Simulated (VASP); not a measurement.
# Native point defects of TlS, part 2 of 2

Aim: formation energies of the vacancies and antisites of TlS, in the two limits of its composition. The start is a cell from a database of measured crystal structures.

VASP 6.6.1, plane waves and PAW; the level of theory is named at each step.

So far, formation energy of the neutral defect (eV): step 7 (this defect's formation energies, 31 atoms, defect vacancy …) 1.30.

The database entry behind the starting cell is an old determination (1949), so it need not match the best structure at ambient conditions.

## Step 8: Relaxing the defect, 31 atoms, defect S vacancy

This step: PBEsol; plane waves and PAW (Tl, S) (VASP 6.6.1).

System of this step: Tl16S15. The cell holds 31 atoms: 16 Tl and 15 S. Its edges and angles: a = 7.684 Å, b = 7.684 Å, c = 13.730 Å, α = 90.0°, β = 90.0°, γ = 90.0°. It derives from TlS. Nearest the centre at fractional (0.182, 0.318, 0.250): Tl11 at 2.61 Å, Tl13 at 2.61 Å, Tl4 at 3.30 Å, Tl7 at 3.30 Å, Tl5 at 3.30 Å, Tl1 at 3.30 Å, S25 at 3.74 Å, S24 at 3.74 Å.

File INCAR:

```
SYSTEM = Tl16S15
PREC = Normal
ENCUT = 300
EDIFF = 1E-05
NELM = 120
ISMEAR = 1
SIGMA = 0.2
LREAL = Auto
ALGO = Fast
GGA = PS
LORBIT = 11
LWAVE = False
LCHARG = .TRUE.
KPAR = 4
NCORE = 2
IBRION = 2
NSW = 50
ISIF = 2
EDIFFG = -0.03
POTIM = 0.4
MAXMIX = 40
ISYM = 2
```

File POSCAR:

```
Tl16S15
1.0
    7.6839636396      0.0000000000      0.0000000000
    0.0000000000      7.6839636396      0.0000000000
    0.0000000000      0.0000000000     13.7301027604
Tl S
16 15
Direct
    0.0000000000      0.0000000000      0.3750000000
    0.0000000000      0.0000000000      0.8750000000
    0.5000000000      0.5000000000      0.6250000000
    0.5000000000      0.5000000000      0.1250000000
    0.0000000000      0.0000000000      0.1250000000
    0.0000000000      0.0000000000      0.6250000000
    0.5000000000      0.5000000000      0.3750000000
    0.5000000000      0.5000000000      0.8750000000
    0.5000000000      0.0000000000      0.1250000000
    0.5000000000      0.0000000000      0.6250000000
    0.0000000000      0.5000000000      0.3750000000
    0.0000000000      0.5000000000      0.8750000000
    0.0000000000      0.5000000000      0.1250000000
    0.0000000000      0.5000000000      0.6250000000
    0.5000000000      0.0000000000      0.3750000000
    0.5000000000      0.0000000000      0.8750000000
    0.1815557600      0.3184442400      0.7500000000
    0.6815557600      0.8184442400      0.5000000000
    0.6815557600      0.8184442400      0.0000000000
    0.3184442400      0.8184442400      0.2500000000
    0.3184442400      0.8184442400      0.7500000000
    0.8184442400      0.3184442400      0.5000000000
    0.8184442400      0.3184442400      0.0000000000
    0.3184442400      0.1815557600      0.0000000000
    0.3184442400      0.1815557600      0.5000000000
    0.8184442400      0.6815557600      0.2500000000
    0.8184442400      0.6815557600      0.7500000000
    0.1815557600      0.6815557600      0.0000000000
    0.1815557600      0.6815557600      0.5000000000
    0.6815557600      0.1815557600      0.2500000000
    0.6815557600      0.1815557600      0.7500000000
```

File KPOINTS:

```
Automatic mesh
0
Monkhorst-Pack
3 3 2
0 0 0
```

Potentials, in the order of the species: Tl and S (PBE family, release 64).

On the command line:

```console
$ mpirun -np 8 vasp_std
```

Run time: 5.7 min. Hardware: 8 MPI ranks of AMD EPYC 7R43, shared host; peak memory 1.8 GiB.

The run keeps the 4 symmetry operations of its start, so it cannot find a distortion of lower symmetry.

Relaxation path (22 of 37):

```csv
step,energy less that of the first step (eV),largest force (eV/Å)
1,0.0000,1.1116
3,-0.3854,0.2518
4,-0.4241,0.2373
6,-0.4794,0.2530
8,-0.4973,0.5033
10,-0.5623,0.1210
11,-0.5650,0.1880
13,-0.5737,0.0756
15,-0.5814,0.0775
16,-0.5857,0.1164
18,-0.5922,0.0806
20,-0.5951,0.0818
22,-0.5997,0.0467
23,-0.5995,0.1004
25,-0.6028,0.0482
27,-0.6059,0.0319
28,-0.6060,0.0395
30,-0.6060,0.0437
32,-0.6060,0.0453
34,-0.6072,0.0337
35,-0.6075,0.0517
37,-0.6081,0.0268
```

The atoms that moved most (Å):

```
atom      dx      dy      dz  length
Tl11   0.230  -0.230  -0.219   0.393
Tl13   0.230  -0.230   0.219   0.393
 Tl1  -0.104  -0.232   0.008   0.254
 Tl4   0.232   0.104  -0.008   0.254
 Tl7   0.232   0.104   0.008   0.254
 Tl5  -0.104  -0.232  -0.008   0.254
Tl14  -0.053   0.053  -0.065   0.099
Tl12  -0.053   0.053   0.065   0.099
```

The relaxed structure:

```cif
data_structure
_symmetry_space_group_name_H-M 'P 1'
_symmetry_Int_Tables_number 1
_cell_length_a 7.6840
_cell_length_b 7.6840
_cell_length_c 13.7301
_cell_angle_alpha 90.000
_cell_angle_beta 90.000
_cell_angle_gamma 90.000
_cell_volume 810.67
loop_
_atom_site_label
_atom_site_type_symbol
_atom_site_fract_x
_atom_site_fract_y
_atom_site_fract_z
_atom_site_occupancy
Tl1 Tl 0.98652 0.96977 0.37561 1
Tl2 Tl 0.99941 0.00815 0.87576 1
Tl3 Tl 0.49185 0.50059 0.62424 1
Tl4 Tl 0.53023 0.51348 0.12439 1
Tl5 Tl 0.98652 0.96977 0.12439 1
Tl6 Tl 0.99941 0.00815 0.62424 1
Tl7 Tl 0.53023 0.51348 0.37561 1
Tl8 Tl 0.49185 0.50059 0.87576 1
Tl9 Tl 0.49686 0.00314 0.12473 1
Tl10 Tl 0.49688 0.00312 0.62529 1
Tl11 Tl 0.02999 0.47001 0.35903 1
Tl12 Tl 0.99316 0.50684 0.87972 1
Tl13 Tl 0.02999 0.47001 0.14097 1
Tl14 Tl 0.99316 0.50684 0.62028 1
Tl15 Tl 0.49686 0.00314 0.37527 1
Tl16 Tl 0.49688 0.00312 0.87471 1
S17 S 0.17310 0.32690 0.75000 1
S18 S 0.67930 0.82070 0.49978 1
S19 S 0.67930 0.82070 0.00022 1
S20 S 0.31299 0.82444 0.25000 1
S21 S 0.31525 0.82015 0.75000 1
S22 S 0.81858 0.32053 0.49497 1
S23 S 0.81858 0.32053 0.00503 1
S24 S 0.31499 0.18501 0.00043 1
S25 S 0.31499 0.18501 0.49957 1
S26 S 0.81069 0.68931 0.25000 1
S27 S 0.81649 0.68351 0.75000 1
S28 S 0.17947 0.68142 0.00503 1
S29 S 0.17947 0.68142 0.49497 1
S30 S 0.67556 0.18701 0.25000 1
S31 S 0.67985 0.18475 0.75000 1
```

This step gave:

| Property | Result |
| --- | --- |
| electronic cycles | 314 |
| electrons | 138 |
| free energy (TOTEN) | -112.7710 eV |
| energy at zero smearing | -112.7770 eV |
| Fermi energy | 3.304 eV |

Valence density in the ac plane at fractional y = 0.318, through the centre, with atoms of S within 0.45 Å of it. It is the smooth field of the valence electrons, not physical close to the nuclei.

Values in units of 1e-1 e/Å³, 13 rows by 16 columns, each cell a mean:
```
0.9 0.4 0.5 1.0 2.1 2.6 1.9 1.0 0.6 0.5 1.1 3.7 7.0 7.2 6.4 2.7
0.8 0.9 0.9 0.8 0.6 0.6 0.7 0.8 0.8 0.7 0.5 0.6 0.7 0.9 0.9 0.8
2.0 5.4 7.3 7.1 4.9 1.5 0.6 0.5 0.8 1.5 2.3 2.2 1.3 0.6 0.4 0.7
2.5 7.5 7.7 7.8 7.2 2.1 0.6 0.5 0.8 1.9 3.2 3.2 1.8 0.7 0.4 0.7
1.0 1.5 1.9 1.7 1.0 0.6 0.6 0.7 0.8 0.8 0.7 0.6 0.5 0.5 0.6 0.7
0.8 0.5 0.4 0.7 1.3 1.6 1.3 0.9 0.7 0.5 0.8 2.0 4.3 5.2 3.9 1.8
1.0 0.4 0.6 1.5 3.2 4.0 2.7 1.1 0.5 0.5 1.6 6.5 9.4 6.3 9.7 4.1
1.1 0.8 0.6 0.6 0.9 1.1 0.9 0.7 0.6 0.6 0.8 1.8 3.8 4.6 3.4 1.9
1.2 1.1 0.7 0.3 0.2 0.2 0.3 0.5 0.7 1.0 1.1 1.0 0.7 0.5 0.6 1.0
0.7 0.6 0.4 0.2 0.1 0.1 0.2 0.4 0.9 2.3 3.9 3.7 2.0 0.8 0.4 0.5
1.0 1.0 0.6 0.3 0.2 0.1 0.2 0.4 0.8 1.3 1.8 1.7 1.0 0.5 0.5 0.8
1.2 1.0 0.7 0.5 0.5 0.6 0.6 0.6 0.7 0.6 0.6 0.9 1.6 2.0 1.7 1.4
1.0 0.5 0.6 1.3 2.7 3.3 2.2 1.0 0.5 0.5 1.5 5.6 8.6 6.6 8.6 3.7
```
Columns run along a (7.7 Å), rows up along c (13.7 Å). Atoms in or near the plane, at fractional coordinates: S at (0.17, 0.75), S at (0.82, 0.49), S at (0.82, 0.01).

The run ended after 37 ionic steps, 0.608 eV below its first step, once the forces on the free atoms met EDIFFG = -0.03.

The 2 first neighbours (Tl) lie 2.61 Å from the site in the perfect crystal and 2.23 Å on average after the relaxation (-14.9 %).

## Step 9: This defect's formation energies, 31 atoms, defect vacancy, element S

This step: point defect, PBEsol; plane waves and PAW (VASP 6.6.1).

No new run; the numbers come from the runs before.

Numbers from this step:

* formation energy of the neutral defect: 0.7732 eV

Formation energy:

```
formation energy (eV)  largest move (Å)
               0.7732            0.3927
```

E_f is E(defect cell) less E(perfect cell), corrected for the atoms exchanged with their references.

References, in eV an atom: S -4.351 (S8 molecule) and Tl -2.639 (crystal P6_3/mmc). They were run at the supercell's cutoff and functional, without U, and count both elements from their own phases.

The formation energy is 0.773 eV, and the largest move of an atom 0.39 Å.

## Step 10: Relaxing the defect, 32 atoms, defect Tl on the S site

This step: PBEsol; plane waves and PAW (Tl, S) (VASP 6.6.1).

System of this step: Tl17S15. The cell holds 32 atoms: 17 Tl and 15 S. Its edges and angles: a = 7.684 Å, b = 7.684 Å, c = 13.730 Å, α = 90.0°, β = 90.0°, γ = 90.0°. It derives from TlS. Nearest the centre at fractional (0.182, 0.318, 0.250): Tl17 at 0.00 Å, Tl11 at 2.61 Å, Tl13 at 2.61 Å, Tl4 at 3.30 Å, Tl7 at 3.30 Å, Tl5 at 3.30 Å, Tl1 at 3.30 Å, S25 at 3.74 Å.

Edit INCAR of step 8 so:

```diff
@@ -1,2 +1,2 @@
-SYSTEM = Tl16S15
+SYSTEM = Tl17S15
 PREC = Normal
```

Edit POSCAR of step 8 so:

```diff
@@ -1,2 +1,2 @@
-Tl16S15
+Tl17S15
 1.0
@@ -6,3 +6,3 @@
 Tl S
-16 15
+17 15
 Direct
@@ -24,2 +24,3 @@
     0.5000000000      0.0000000000      0.8750000000
+    0.1815557600      0.3184442400      0.2500000000
     0.1815557600      0.3184442400      0.7500000000
```

KPOINTS is that of step 8.

On the command line:

```console
$ mpirun -np 8 vasp_std
```

It took 6.8 min on 8 MPI ranks; peak memory 1.8 GiB; 54 min of CPU time.

Step by step (22 of 48):

```
step  energy less that of the first step (eV)  largest force (eV/Å)
   1                                   0.0000                2.3106
   3                                  -0.5163                0.7519
   5                                  -0.7504                0.5364
   8                                  -0.9935                0.2396
  10                                  -1.0661                0.1943
  12                                  -1.1389                0.2321
  14                                  -1.1687                0.1106
  17                                  -1.2007                0.2507
  19                                  -1.2228                0.1419
  21                                  -1.2307                0.1139
  23                                  -1.2390                0.1116
  26                                  -1.2504                0.1459
  28                                  -1.2630                0.1367
  30                                  -1.2743                0.1989
  32                                  -1.2843                0.1491
  35                                  -1.2970                0.1006
  37                                  -1.3000                0.0937
  39                                  -1.3068                0.0968
  41                                  -1.3127                0.1104
  44                                  -1.3187                0.0569
  46                                  -1.3210                0.0629
  48                                  -1.3229                0.0281
```

The atoms that moved most (Å):

```csv
atom,dx,dy,dz,length
Tl17,0.630,-0.630,0.000,0.892
Tl13,0.276,-0.276,-0.071,0.397
Tl11,0.276,-0.276,0.071,0.397
Tl1,-0.080,-0.366,0.071,0.381
Tl7,0.366,0.080,0.071,0.381
Tl5,-0.080,-0.366,-0.071,0.381
Tl4,0.366,0.080,-0.071,0.381
Tl12,-0.193,0.193,0.005,0.273
```

The relaxed structure:

```xyz
32
Lattice="7.6840 0.0000 0.0000 0.0000 7.6840 0.0000 0.0000 0.0000 13.7301" Properties=species:S:1:pos:R:3 pbc="T T T"
Tl   -0.0799   -0.3662    5.2199
Tl   -0.0606    0.1999   11.9865
Tl    3.6420    3.9026    8.6087
Tl    4.2082    3.9218    1.6452
Tl   -0.0799   -0.3662    1.6452
Tl   -0.0606    0.1999    8.6087
Tl    4.2082    3.9218    5.2199
Tl    3.6420    3.9026   11.9865
Tl    3.9842   -0.1423    1.6509
Tl    3.7290    0.1130    8.5905
Tl    0.2762    3.5658    5.2194
Tl   -0.1933    4.0353   12.0192
Tl    0.2762    3.5658    1.6456
Tl   -0.1933    4.0353    8.5760
Tl    3.9842   -0.1423    5.2141
Tl    3.7290    0.1130   12.0047
Tl    2.0255    1.8164    3.4325
S     1.2340    2.6080   10.2976
S     5.2648    6.2611    7.0192
S     5.2648    6.2611   -0.1542
S     2.4625    6.3340    3.4325
S     2.3433    6.3911   10.2976
S     6.1067    2.4851    7.0219
S     6.1067    2.4851   -0.1569
S     2.4411    1.4009    0.1579
S     2.4411    1.4009    6.7071
S     6.3574    5.1686    3.4325
S     6.1074    5.4185   10.2976
S     1.3569    5.4192   -0.1569
S     1.3569    5.4192    7.0219
S     5.1919    1.3795    3.4325
S     5.1348    1.4987   10.2976
```

The run ended after 48 ionic steps, 1.323 eV below its first step, once the forces on the free atoms met EDIFFG = -0.03.

Tl left its start by 0.89 Å, and its nearest neighbours now lie at 3.05, 3.05 and 3.20 Å.

## Step 11: Energies of this defect, 32 atoms, defect substitution, element S

This step: point defect, PBEsol; plane waves and PAW (VASP 6.6.1).

Derived from the runs above.

Formation energy:

```csv
formation energy (eV),largest move (Å)
0.5412,0.8916
```

The formation energy is the energy of the relaxed defect cell less that of the perfect cell, with each removed atom booked to its reference and each added atom taken from it.

References, in eV an atom: S -4.351 (S8 molecule) and Tl -2.639 (crystal P6_3/mmc). They were run at the supercell's cutoff and functional, without U, and count both elements from their own phases.

The formation energy is 0.541 eV, and the largest move of an atom 0.89 Å.

## Step 12: The defect cell, 32 atoms, defect S on the Tl site

This step: PBEsol; plane waves and PAW (S, Tl) (VASP 6.6.1).

System of this step: Tl15S17. The cell holds 32 atoms: 17 S and 15 Tl. Cell: a = 7.684 Å, b = 7.684 Å, c = 13.730 Å, α = 90.0°, β = 90.0°, γ = 90.0°. It derives from TlS. Nearest the centre at fractional (0.000, 0.000, 0.375): S1 at 0.00 Å, S2 at 3.30 Å, S6 at 3.30 Å, S11 at 3.30 Å, S16 at 3.30 Å, S15 at 3.30 Å, S8 at 3.30 Å, S4 at 3.30 Å.

Edit INCAR of step 10 so:

```diff
@@ -1,2 +1,2 @@
-SYSTEM = Tl17S15
+SYSTEM = Tl15S17
 PREC = Normal
```

File POSCAR:

```
Tl15S17
1.0
    7.6839636396      0.0000000000      0.0000000000
    0.0000000000      7.6839636396      0.0000000000
    0.0000000000      0.0000000000     13.7301027604
S Tl
17 15
Direct
    0.0000000000      0.0000000000      0.3750000000
    0.1815557600      0.3184442400      0.2500000000
    0.1815557600      0.3184442400      0.7500000000
    0.6815557600      0.8184442400      0.5000000000
    0.6815557600      0.8184442400      0.0000000000
    0.3184442400      0.8184442400      0.2500000000
    0.3184442400      0.8184442400      0.7500000000
    0.8184442400      0.3184442400      0.5000000000
    0.8184442400      0.3184442400      0.0000000000
    0.3184442400      0.1815557600      0.0000000000
    0.3184442400      0.1815557600      0.5000000000
    0.8184442400      0.6815557600      0.2500000000
    0.8184442400      0.6815557600      0.7500000000
    0.1815557600      0.6815557600      0.0000000000
    0.1815557600      0.6815557600      0.5000000000
    0.6815557600      0.1815557600      0.2500000000
    0.6815557600      0.1815557600      0.7500000000
    0.0000000000      0.0000000000      0.8750000000
    0.5000000000      0.5000000000      0.6250000000
    0.5000000000      0.5000000000      0.1250000000
    0.0000000000      0.0000000000      0.1250000000
    0.0000000000      0.0000000000      0.6250000000
    0.5000000000      0.5000000000      0.3750000000
    0.5000000000      0.5000000000      0.8750000000
    0.5000000000      0.0000000000      0.1250000000
    0.5000000000      0.0000000000      0.6250000000
    0.0000000000      0.5000000000      0.3750000000
    0.0000000000      0.5000000000      0.8750000000
    0.0000000000      0.5000000000      0.1250000000
    0.0000000000      0.5000000000      0.6250000000
    0.5000000000      0.0000000000      0.3750000000
    0.5000000000      0.0000000000      0.8750000000
```

KPOINTS is that of step 10.

PAW data sets: S and Tl (PBE family, release 64).

On the command line:

```console
$ mpirun -np 8 vasp_std
```

Elapsed: 3.7 min, on 8 MPI ranks; peak memory 1.7 GiB.

Relaxation path (22 of 24):

```csv
step,energy less that of the first step (eV),largest force (eV/Å)
1,0.0000,0.4310
2,-0.0210,0.4083
3,-0.0675,0.3439
4,-0.0958,0.2323
5,-0.1175,0.2187
6,-0.1574,0.2022
8,-0.1627,0.2365
9,-0.1999,0.1639
10,-0.2213,0.1399
11,-0.2215,0.1443
12,-0.2376,0.1231
13,-0.2578,0.1137
14,-0.2349,0.2866
15,-0.2605,0.1502
16,-0.2777,0.0985
17,-0.2903,0.1623
19,-0.3009,0.0608
20,-0.3024,0.0442
21,-0.3027,0.0417
22,-0.3028,0.0313
23,-0.3028,0.0343
24,-0.3034,0.0175
```

The atoms that moved most (Å):

| atom | dx | dy | dz | length |
| --- | --- | --- | --- | --- |
| Tl21 | 0.000 | 0.000 | 0.568 | 0.568 |
| Tl22 | 0.000 | 0.000 | -0.568 | 0.568 |
| S2 | 0.096 | 0.101 | 0.003 | 0.140 |
| S6 | 0.101 | -0.096 | 0.003 | 0.140 |
| S8 | -0.096 | 0.101 | -0.003 | 0.140 |
| S11 | 0.101 | 0.096 | -0.003 | 0.140 |
| S16 | -0.101 | 0.096 | 0.003 | 0.140 |
| S15 | 0.096 | -0.101 | -0.003 | 0.140 |

Final coordinates:

```xyz
32
Lattice="7.6840 0.0000 0.0000 0.0000 7.6840 0.0000 0.0000 0.0000 13.7301" Properties=species:S:1:pos:R:3 pbc="T T T"
S     0.0000    0.0000    5.1488
S     1.4915    2.5482    3.4357
S     1.4238    2.4632   10.3080
S     5.1358    6.1924    6.8619
S     5.2208    6.2602   -0.0104
S     2.5482    6.1924    3.4357
S     2.4632    6.2602   10.3080
S     6.1924    2.5482    6.8619
S     6.2602    2.4632   -0.0104
S     2.4632    1.4238   -0.0104
S     2.5482    1.4915    6.8619
S     6.1924    5.1358    3.4357
S     6.2602    5.2208   10.3080
S     1.4238    5.2208   -0.0104
S     1.4915    5.1358    6.8619
S     5.1358    1.4915    3.4357
S     5.2208    1.4238   10.3080
Tl    0.0000    0.0000   12.0138
Tl    3.8420    3.8420    8.5953
Tl    3.8420    3.8420    1.7023
Tl    0.0000    0.0000    2.2841
Tl    0.0000    0.0000    8.0134
Tl    3.8420    3.8420    5.1488
Tl    3.8420    3.8420   12.0138
Tl    3.8420    0.0000    1.6942
Tl    3.8420    0.0000    8.6034
Tl    0.0000    3.8420    5.1488
Tl    0.0000    3.8420   12.0138
Tl    0.0000    3.8420    1.6942
Tl    0.0000    3.8420    8.6034
Tl    3.8420    0.0000    5.1488
Tl    3.8420    0.0000   12.0138
```

The run ended after 24 ionic steps, 0.303 eV below its first step, once the forces on the free atoms met EDIFFG = -0.03.

The 10 first neighbours (S and Tl) lie 3.33 Å from the site on average (3.30 to 3.43) in the perfect crystal and 3.30 Å on average from the atom on it after the relaxation (-0.6 %, spread from 2.86 to 3.41 Å).

## Step 13: This defect's formation energies, 32 atoms, defect substitution, element Tl

This step: point defect, PBEsol; plane waves and PAW (VASP 6.6.1).

This step runs nothing: it gathers the runs above.

The formation energy is the energy of the relaxed defect cell less that of the perfect cell, with each removed atom booked to its reference and each added atom taken from it.

References, in eV an atom: S -4.351 (S8 molecule) and Tl -2.639 (crystal P6_3/mmc). They were run at the supercell's cutoff and functional, without U, and count both elements from their own phases.

The formation energy is 3.594 eV, and the largest move of an atom 0.57 Å.

## Step 14: All defects in both limits

This step: native point defects, PBEsol; plane waves and PAW (VASP 6.6.1).

Derived from the runs above.

Neutral cells; the limits come from the host's formation enthalpy alone. Formation energies:

```
          defect  charge  formation energy, Tl-rich (eV)  formation energy, S-rich (eV)
      Tl vacancy       0                           1.302                          0.923
       S vacancy       0                           0.394                          0.773
Tl on the S site       0                           0.162                           0.92
S on the Tl site       0                           3.973                          3.215
```

## Step 15: What came out

```json
{"host formation enthalpy": "-0.189 eV/atom"}
```

**Reading.** In the Tl-rich limit the cheapest defect is the Tl on the S site, at 0.16 eV. In the S-rich limit the cheapest defect is the S vacancy, at 0.77 eV. S counts from free molecules, which lie above the solid by its heat of sublimation. The supercell of 32 atoms is small. Potential shifts are not applied, only the charges listed were run, and a negative energy means that the Fermi level can't reach that place or the limit lies outside the host's range, or that the host's structure gives way. Each defect was run on one site, no other kinds were tried, and all belong to one structure, the phase of space group I4/mcm. The limits are set by the pure elements; where other compounds of the two lie between, the true range is narrower and the order of defects can differ.

[Lines on the potential files, build, host, timing and source positions are cut from VASP's logs without a mark.]

[Logs are printed without paths, hosts, clocks, repeated set-up lines and the standing remarks that a program may print on its own settings, such as how far it seeks lower states.]

[Hosts, paths, dates, database ids (printed as entryN), source tags and the programs' standing remarks are cut or masked in the printed files.]

[In band tables of VASP the shares of atoms and orbitals are scaled to a sum of 1 inside the atoms' spheres.]

[Runs that stopped without an error message from VASP are left out.]
